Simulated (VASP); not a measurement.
# LiBe (Pm-3m) in VASP: notebook, part 2 of 2

VASP 6.6.1.

## 4. Single point, BLYP

The input, INCAR:

```
PREC = Accurate
ENCUT = 520
EDIFF = 1E-6
ISMEAR = -1
SIGMA = 0.05
LREAL = False
LASPH = True
NELM = 80
ALGO = Normal
ISIF = 2
LWAVE = False
LCHARG = False
GGA = B5
ALDAX = 1.0
AGGAX = 1.0
AGGAC = 1.0
ALDAC = 0.0
NBANDS = 10
```

The input, KPOINTS:

```
Automatic mesh
0
Gamma
  9 9 9
```

The input, POSCAR:

```
LiBe
1.0
    2.8111530000      0.0000000000      0.0000000000
    0.0000000000      2.8111530000      0.0000000000
    0.0000000000      0.0000000000      2.8111530000
Be Li
1 1
Direct
    0.5000000000      0.5000000000      0.5000000000
    0.0000000000      0.0000000000      0.0000000000
```

Potentials or basis: VASP PAW PBE potentials, release 64 (Be, Li_sv).

Run with:

```bash
cat potpaw_PBE.64/Be/POTCAR potpaw_PBE.64/Li_sv/POTCAR > POTCAR
mpirun -np 1 vasp_std > vasp.out
```

OUTCAR:

```text
PREC = Accurate
   ENCUT = 520
   EDIFF = 1E-6
   ISMEAR = -1
   LREAL = False
   LASPH = True
   NELM = 80
   ISIF = 2
   GGA = B5

 ion  position               nearest neighbor table
   1  0.500  0.500  0.500-   2 2.43   2 2.43   2 2.43   2 2.43   2 2.43   2 2.43   2 2.43   2 2.43

   2  0.000  0.000  0.000-   1 2.43   1 2.43   1 2.43   1 2.43   1 2.43   1 2.43   1 2.43   1 2.43

  LATTYP: Found a simple cubic cell.
 ALAT       =     2.8111530000

  Lattice vectors:

 A1 = (   2.8111530000,   0.0000000000,   0.0000000000)
 A2 = (   0.0000000000,   2.8111530000,   0.0000000000)
 A3 = (   0.0000000000,   0.0000000000,   2.8111530000)

Analysis of symmetry for initial positions (statically):
=====================================================================
 Subroutine PRICEL returns:
 Original cell was already a primitive cell.

 Routine SETGRP: Setting up the symmetry group for a
 simple cubic supercell.

 Subroutine GETGRP returns: Found 48 space group operations
 (whereof 48 operations were pure point group operations)
 out of a pool of 48 trial point group operations.

The static configuration has the point symmetry O_h .

Analysis of symmetry for dynamics (positions and initial velocities):
=====================================================================
 Subroutine PRICEL returns:
 Original cell was already a primitive cell.

 Routine SETGRP: Setting up the symmetry group for a
 simple cubic supercell.

 Subroutine GETGRP returns: Found 48 space group operations
 (whereof 48 operations were pure point group operations)
 out of a pool of 48 trial point group operations.

The dynamic configuration has the point symmetry O_h .

 Subroutine INISYM returns: Found 48 space group operations
 (whereof 48 operations are pure point group operations),
 and found     1 'primitive' translations

[... 115 lines left out ...]
  volume/ion in A,a.u.               =      11.11        74.96
  Fermi-wavevector in a.u.,A,eV,Ry     =   0.995819  1.881825 13.492288  0.991655
  Thomas-Fermi vector in A             =   2.127865
   LORBIT       =      0    0 simple, 1 ext, 2 COOP (PROOUT), +10 PAW based schemes
   GGA     = B5    functional components
   LHFCALC =     F    Hartree Fock is set to
   AEXX    =    0.0000 exact exchange contribution
   IVDW    =     0    specifies the selected vdW correction
   LEPSILON=     F    determine dielectric tensor
   LRPA    =     F    only Hartree local field effects (RPA)
 non-spin polarized calculation
  energy-cutoff  :      520.00
  volume of cell :       22.22
 maximum number of plane-waves:       619
 NGX is ok and might be reduce to    24
   NGX = 11   NGY = 11   NGZ = 11

 number of electron       5.0000006 magnetization

 Free energy of the ion-electron system (eV)
  ---------------------------------------------------
  ext. energy  EPLUGINS =         0.00000000
  ---------------------------------------------------
  free energy    TOTEN  =        -4.04044456 eV

  energy without entropy =       -4.03068389  energy(sigma->0) =       -4.03556422

 E-fermi :   3.3914     XC(G=0):  -8.6415

 val. band max:        3.2821317671   @ k =   0.3333   0.1111   0.0000
 cond. band min:       3.3998573369   @ k =   0.3333   0.1111   0.1111
 fundamental gap:      0.1177255698
 Fermi energy:         3.3914486973

 k-point     1 :       0.0000    0.0000    0.0000
  band No.  band energies     occupation
      1     -42.1645      2.00000
      2      -3.1250      2.00000
      3       9.3954      0.00000
      4       9.3954      0.00000
      5       9.3954      0.00000
      6      14.2182      0.00000
      7      14.2182      0.00000
      8      21.9261      0.00000
      9      22.7660      0.00000
     10      22.7660      0.00000
[... 287 lines left out ...]
 k-point    24 :       0.4444    0.3333    0.1111
  band No.  band energies     occupation
      1     -42.1324      2.00000
      2       0.9198      2.00000
      3       2.4626      2.00000
      4       6.5361      0.00000
      5      10.7775      0.00000
      6      12.3467      0.00000
      7      16.7289      0.00000
      8      17.9186      0.00000
      9      19.8974      0.00000
     10      24.4894      0.00000

 [... further k-points ...]
[... 5 lines left out ...]
  --------------------------------------------------------------------------------------
  -------------------------------------------------------------------------------------
  Total        0.1491561      0.1491561      0.1491561     -0.0000000     -0.0000000     -0.0000000
  in kB       10.7571715     10.7571715     10.7571715     -0.0000000     -0.0000000     -0.0000000
  external PRESSURE =      10.7571715 kB  Pullay stress =       0.0000000 kB

 VOLUME and BASIS-vectors are now :
 -----------------------------------------------------------------------------
  energy-cutoff  :      520.00
  volume of cell :       22.22
      direct lattice vectors                 reciprocal lattice vectors
     2.811153000  0.000000000  0.000000000     0.355725925  0.000000000  0.000000000
     0.000000000  2.811153000  0.000000000     0.000000000  0.355725925  0.000000000
     0.000000000  0.000000000  2.811153000     0.000000000  0.000000000  0.355725925

 POSITION                                       TOTAL-FORCE (eV/Angst)
 -----------------------------------------------------------------------------------
      1.40558      1.40558      1.40558         0.000000      0.000000      0.000000
      0.00000      0.00000      0.00000         0.000000      0.000000      0.000000
 -----------------------------------------------------------------------------------
    total drift:                                0.000000      0.000000      0.000000

  FREE ENERGIE OF THE ION-ELECTRON SYSTEM (eV)
  ---------------------------------------------------
  free  energy   TOTEN  =        -4.0404445624 eV

  energy  without entropy=       -4.0306838867  energy(sigma->0) =       -4.03556422
```

stdout:

```text
POSCAR found type information on POSCAR BeLi
 POSCAR found :  2 types and       2 ions
 scaLAPACK will be used
 -----------------------------------------------------------------------------
|                                                                             |
|                                                                             |
|     You enforced a specific xc type in the INCAR file but a different       |
|     I HOPE YOU KNOW WHAT YOU ARE DOING!                                     |
|                                                                             |
 -----------------------------------------------------------------------------

 LDA part: xc-table for (Slater(with rela. corr.)+VWN5), standard interpolation
 POSCAR, INCAR and KPOINTS ok, starting setup
 FFT: planning ... GRIDC
 FFT: planning ... GRID_SOFT
 FFT: planning ... GRID
 WAVECAR not read
 entering main loop
```

Run time: 14 s. Hardware: 1 thread of Intel Xeon 8259CL, shared host; peak memory 0.13 GiB.

Results:

* Free energy: -4.0404 eV
* Band gap on the k mesh: none (metal or under the smearing width)

Caveat: the cutoff is under 1.25 times the usual one of these potentials, so pressure, stress and relaxed cells hold a basis-set (Pulay) error; the PAW data sets were made with another functional, which shifts forces and pressure a little.

## 5. The runs side by side

| level | gap on the mesh (eV) |
| --- | --- |
| RPBE | none |
| revPBE | none |
| BLYP | none |

Alike in all rows: task single point; potentials or basis VASP PAW PBE potentials, release 64 (Be, Li_sv); no spin polarisation; cell as given; k mesh 9 × 9 × 9; cutoff (eV) 520; smearing fermi-dirac 0.05 eV.

Every run on the cell as given and a fine mesh finds a metal.

Caveats: the cutoff is under 1.25 times the usual one of these potentials, so pressure, stress and relaxed cells hold a basis-set (Pulay) error; the PAW data sets were made with another functional, which shifts forces and pressure a little.

Absolute energies hang on the potentials; compare differences alone.
